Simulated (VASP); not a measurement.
# SbAs (R-3m) in VASP: electric field gradients with PBEsol

Aim: the electric field gradients of SbAs with PBEsol.

All numbers are computed with VASP 6.6.1; they aren't measurements. Logs are shortened: lines on timing, memory, paths and dates and some standing lists are left out, and cuts for length are marked.

## Step 1: The cell of the first run

Symmetry: R-3m, No. 166, trigonal system. Conventional cell: a = 3.985 Å, b = 3.985 Å, c = 10.837 Å, α = 90.00°, β = 90.00°, γ = 120.00°. Sb (site symmetry -3m) has 6 As at 2.93 Å and 6 Sb at 3.99 Å within 4.0 Å. Within 4.0 Å of As (site symmetry -3m) lie 6 Sb at 2.93 Å and 6 As at 3.99 Å.

## Step 2: Electric field gradients, PBEsol (equal xx and yy strain of -1 %)

INCAR reads:

```
PREC = Accurate
ENCUT = 400
EDIFF = 1E-8
ISMEAR = -1
SIGMA = 0.05
LREAL = False
LASPH = True
NELM = 120
ALGO = Normal
ISIF = 2
LWAVE = False
LCHARG = False
GGA = PS
LEFG = True
NBANDS = 12
GGA_COMPAT = False
```

KPOINTS reads:

```
Automatic mesh
0
Gamma
  11 11 11
```

POSCAR reads:

```
SbAs
1.0
    1.9926213719      1.1504404854      3.6123300000
   -1.9926213719      1.1504404854      3.6123300000
    0.0000000000     -2.3008809710      3.6123300000
Sb As
1 1
Direct
    0.5000000000      0.5000000000      0.5000000000
    0.0000000000      0.0000000000      0.0000000000
```

Potentials or basis: VASP PAW PBE potentials, release 64 (Sb, As).

Command:

```sh
> cat potpaw_PBE.64/Sb/POTCAR potpaw_PBE.64/As/POTCAR > POTCAR
> mpirun -np 1 vasp_std > vasp.out
```

OUTCAR:

```text
PREC = Accurate
   ENCUT = 400
   EDIFF = 1E-8
   ISMEAR = -1
   LREAL = False
   LASPH = True
   NELM = 120
   ISIF = 2
   GGA = PS

 ion  position               nearest neighbor table
   1  0.500  0.500  0.500-   2 2.93   2 2.93   2 2.93   2 2.93   2 2.93   2 2.93
   2  0.000  0.000  0.000-   1 2.93   1 2.93   1 2.93   1 2.93   1 2.93   1 2.93

  LATTYP: Found a trigonal (rhomboedric) cell.
 ALAT       =     4.2828706811
 COS(alpha) =     0.5670780150

  Lattice vectors:

 A1 = (   1.9926213719,   1.1504404854,   3.6123300000)
 A2 = (  -1.9926213719,   1.1504404854,   3.6123300000)
 A3 = (   0.0000000000,  -2.3008809710,   3.6123300000)

Analysis of symmetry for initial positions (statically):
=====================================================================
 Subroutine PRICEL returns:
 Original cell was already a primitive cell.

 Routine SETGRP: Setting up the symmetry group for a
 trigonal (rhombohedral) supercell.

 Subroutine GETGRP returns: Found 12 space group operations
 (whereof 12 operations were pure point group operations)
 out of a pool of 12 trial point group operations.

The static configuration has the point symmetry D_3d.

Analysis of symmetry for dynamics (positions and initial velocities):
=====================================================================
 Subroutine PRICEL returns:
 Original cell was already a primitive cell.

 Routine SETGRP: Setting up the symmetry group for a
 trigonal (rhombohedral) supercell.

 Subroutine GETGRP returns: Found 12 space group operations
 (whereof 12 operations were pure point group operations)
 out of a pool of 12 trial point group operations.

The dynamic configuration has the point symmetry D_3d.

 Subroutine INISYM returns: Found 12 space group operations
 (whereof 12 operations are pure point group operations),
 and found     1 'primitive' translations

----------------------------------------------------------------------------------------

                                     Primitive cell

  volume of cell :      49.6853

  direct lattice vectors                    reciprocal lattice vectors
     1.992621372  1.150440485  3.612330000     0.250925744  0.144872046  0.092276545
    -1.992621372  1.150440485  3.612330000    -0.250925744  0.144872046  0.092276545
     0.000000000 -2.300880971  3.612330000     0.000000000 -0.289744092  0.092276545

  length of vectors
     4.282870681  4.282870681  4.282870681     0.304083211  0.304083211  0.304083211

  position of ions in fractional coordinates (direct lattice)
     0.500000000  0.500000000  0.500000000
     0.000000000  0.000000000  0.000000000

  ion indices of the primitive-cell ions
   primitive index   ion index
                 1           1
                 2           2

----------------------------------------------------------------------------------------

 KPOINTS: Automatic mesh

Automatic generation of k-mesh.
 Grid dimensions read from file:
 generate k-points for:   11   11   11

 Generating k-lattice:

  Cartesian coordinates                     Fractional coordinates (reciprocal lattice)
     0.022811431  0.013170186  0.008388777     0.090909091  0.000000000  0.000000000
    -0.022811431  0.013170186  0.008388777     0.000000000  0.090909091  0.000000000
     0.000000000 -0.026340372  0.008388777    -0.000000000 -0.000000000  0.090909091

  Length of vectors
     0.027643928  0.027643928  0.027643928

  Shift w.r.t. Gamma in fractional coordinates (k-lattice)
     0.000000000  0.000000000  0.000000000

 Subroutine IBZKPT returns following result:
 ===========================================

 Found    146 irreducible k-points:

 Following reciprocal coordinates:
            Coordinates               Weight
  0.000000  0.000000  0.000000      1.000000
  0.090909 -0.000000  0.000000      6.000000
  0.181818 -0.000000  0.000000      6.000000
  0.272727 -0.000000  0.000000      6.000000
  0.363636  0.000000  0.000000      6.000000
  0.454545 -0.000000  0.000000      6.000000
[... 16 lines left out ...]
 -0.272727  0.181818 -0.000000     12.000000
 -0.181818  0.181818  0.000000      6.000000
 [... further k-points ...]
   k-points           NKPTS =    146   k-points in BZ     NKDIM =    146   number of bands    NBANDS=     12
   number of dos      NEDOS =    301   number of ions     NIONS =      2
   total plane-waves  NPLWV =  21952
   dimension x,y,z NGX =    28 NGY =   28 NGZ =   28
   dimension x,y,z NGXF=    56 NGYF=   56 NGZF=   56
   ions per type =               1   1
   NGX,Y,Z   is equivalent  to a cutoff of  10.87, 10.87, 10.87 a.u.
   NGXF,Y,Z  is equivalent  to a cutoff of  21.74, 21.74, 21.74 a.u.
 SYSTEM =  unknown system
   PREC   = accura    normal or accurate (medium, high low for compatibility)
   ISTART =      0    job   : 0-new  1-cont  2-samecut
   ICHARG =      2    charge: 1-file 2-atom 10-const
   ISPIN  =      1    spin polarized calculation?
   LNONCOLLINEAR =      F non collinear calculations
   LSORBIT =      F    spin-orbit coupling
   LASPH  =      T    aspherical Exc in radial PAW
   ENCUT  =  400.0 eV  29.40 Ry    5.42 a.u.   6.98  6.98  6.98*2*pi/ulx,y,z
   NELM   =    120;   NELMIN=  2; NELMDL= -5     # of ELM steps
   EDIFF  = 0.1E-07   stopping-criterion for ELM
   LREAL  =      F    real-space projection
   EDIFFG = 0.1E-06   stopping-criterion for IOM
   NSW    =      0    number of steps for IOM
   IBRION =     -1    ionic relax: 0-MD 1-quasi-New 2-CG
   NFREE  =      0    steps in history (QN), initial steepest desc. (CG)
   ISIF   =      2    stress and relaxation
   ISYM   =      2    0-nonsym 1-usesym 2-fastsym
   POTIM  = 0.5000    time-step for ionic-motion
   TEBEG  =    0.0;   TEEND  =   0.0 temperature during run
   PSTRESS=    0.0 pullay stress
   NELECT =      10.0000    total number of electrons
   NUPDOWN=      -1.0000    fix difference up-down
   EMIN   =  10.00;   EMAX   =-10.00  energy-range for DOS
   EFERMI =   0.00;   METHOD = LEGACY
   ISMEAR =    -1;   SIGMA  =   0.05  broadening in eV -4-tet -1-fermi 0-gaus
   EFERMI_NEDOS =   21; number of points for ismear=-14 and -15
   IALGO  =     38    algorithm
   IMIX   =      4    mixing-type and parameters
     AMIX     =   0.40;   BMIX     =  1.00
     AMIX_MAG =   1.60;   BMIX_MAG =  1.00
  volume/ion in A,a.u.               =      24.84       167.65
  Fermi-wavevector in a.u.,A,eV,Ry     =   0.959398  1.813000 12.523417  0.920445
  Thomas-Fermi vector in A             =   2.088591
   LORBIT       =      0    0 simple, 1 ext, 2 COOP (PROOUT), +10 PAW based schemes
   GGA     = PS    functional components
   LHFCALC =     F    Hartree Fock is set to
   AEXX    =    0.0000 exact exchange contribution
   IVDW    =     0    specifies the selected vdW correction
   LEPSILON=     F    determine dielectric tensor
   LRPA    =     F    only Hartree local field effects (RPA)
 non-spin polarized calculation
  energy-cutoff  :      400.00
  volume of cell :       49.69
 maximum number of plane-waves:       924
   NGX = 13   NGY = 13   NGZ = 13

 number of electron      10.0000000 magnetization

 number of electron       9.9999999 magnetization

 Free energy of the ion-electron system (eV)
  ---------------------------------------------------
  ext. energy  EPLUGINS =         0.00000000
  ---------------------------------------------------
  free energy    TOTEN  =        -9.56381401 eV

  energy without entropy =       -9.55580481  energy(sigma->0) =       -9.55980941

 E-fermi :   6.4599     XC(G=0): -10.0915

 val. band max:        6.4450092313   @ k =  -0.2727   0.1818  -0.0000
 cond. band min:       6.4825095278   @ k =   0.4545  -0.0000   0.0000
 fundamental gap:      0.0375002965
 Fermi energy:         6.4598561971

 k-point     1 :       0.0000    0.0000    0.0000
  band No.  band energies     occupation
      1      -7.0420      2.00000
      2       1.3996      2.00000
      3       3.8952      2.00000
      4       5.2409      2.00000
      5       5.2409      2.00000
      6      10.0977      0.00000
      7      10.0977      0.00000
      8      10.5757      0.00000
      9      11.1083      0.00000
     10      12.3539      0.00000
     11      12.3539      0.00000
     12      14.2572      0.00000
[... 331 lines left out ...]
 k-point    24 :      -0.1818    0.1818    0.0000
  band No.  band energies     occupation
      1      -5.9639      2.00000
      2      -0.9998      2.00000
      3       3.2076      2.00000
      4       5.5158      2.00000
      5       6.3902      1.60210
      6       6.5180      0.47595
      7       6.5910      0.13528
      8      10.9235      0.00000
      9      12.0243      0.00000
     10      12.6958      0.00000
     11      15.6131      0.00000
     12      16.3930      0.00000

 [... further k-points ...]
[... 5 lines left out ...]
  --------------------------------------------------------------------------------------
  -------------------------------------------------------------------------------------
  Total       -0.4380437     -0.4380437     -1.7547542     -0.0000000      0.0000000      0.0000000
  in kB      -14.1253889    -14.1253889    -56.5847311     -0.0000000      0.0000000      0.0000000
  external PRESSURE =     -28.2785030 kB  Pullay stress =       0.0000000 kB

 VOLUME and BASIS-vectors are now :
 -----------------------------------------------------------------------------
  energy-cutoff  :      400.00
  volume of cell :       49.69
      direct lattice vectors                 reciprocal lattice vectors
     1.992621372  1.150440485  3.612330000     0.250925744  0.144872046  0.092276545
    -1.992621372  1.150440485  3.612330000    -0.250925744  0.144872046  0.092276545
     0.000000000 -2.300880971  3.612330000     0.000000000 -0.289744092  0.092276545

 POSITION                                       TOTAL-FORCE (eV/Angst)
 -----------------------------------------------------------------------------------
      0.00000     -0.00000      5.41850        -0.000000      0.000000     -0.000000
      0.00000      0.00000      0.00000         0.000000     -0.000000      0.000000
 -----------------------------------------------------------------------------------
    total drift:                                0.000000      0.000000      0.000000

  FREE ENERGIE OF THE ION-ELECTRON SYSTEM (eV)
  ---------------------------------------------------
  free  energy   TOTEN  =        -9.5638140097 eV

  energy  without entropy=       -9.5558048071  energy(sigma->0) =       -9.55980941

 Electric field gradients (V/A^2)
---------------------------------------------------------------------
 ion       V_xx      V_yy      V_zz      V_xy      V_xz      V_yz
---------------------------------------------------------------------
   1     -13.696   -13.696    27.391     0.000    -0.000     0.000
   2     -21.391   -21.391    42.782     0.000    -0.000     0.000
---------------------------------------------------------------------

 Electric field gradients after diagonalization (V/A^2)
 (convention: |V_zz| > |V_xx| > |V_yy|)
----------------------------------------------------------------------
 ion       V_xx      V_yy      V_zz     asymmetry (V_yy - V_xx)/ V_zz
----------------------------------------------------------------------
   1     -13.696   -13.696    27.391       0.000
   2     -21.391   -21.391    42.782       0.000
----------------------------------------------------------------------

           NMR quadrupolar parameters

 Cq : quadrupolar parameter    Cq=e*Q*V_zz/h
 eta: asymmetry parameters     (V_yy - V_xx)/ V_zz
 Q  : nuclear electric quadrupole moment in mb (millibarn)
----------------------------------------------------------------------
 ion       Cq(MHz)       eta       Q (mb)
----------------------------------------------------------------------
   1       0.066       0.000       1.000
   2       0.103       0.000       1.000
----------------------------------------------------------------------
```

It took 76 s on 1 thread of Intel Xeon 8481C, shared host; peak memory 0.2 GiB.

Results:

| Property | Result |
| --- | --- |
| Free energy | -9.5638 eV |
| Pressure | -2.8 GPa |
| Band gap on the k mesh | zero (bands 5 and 6 overlap by 1.04 eV) |
| Largest electric field gradient by atom | Sb +27.4; As +42.8 V/Å² |

Electric field gradients, principal values (V/Å²):
```tsv
atom	least	middle	greatest (by size)
1 Sb	-13.696	-13.696	27.391
2 As	-21.391	-21.391	42.782
```

Caveat: the cell differs from its parent crystal (equal xx and yy strain of -1 %); without QUAD_EFG the Cq values of the log hold for a quadrupole moment of 1 mb, not for the nuclei; the PAW data sets were made with another functional, which shifts forces and pressure a little; spin-orbit coupling is left out, which moves the levels of the heavy elements.

The gap in the log of VASP goes by the Fermi energy; the results here count the filled bands.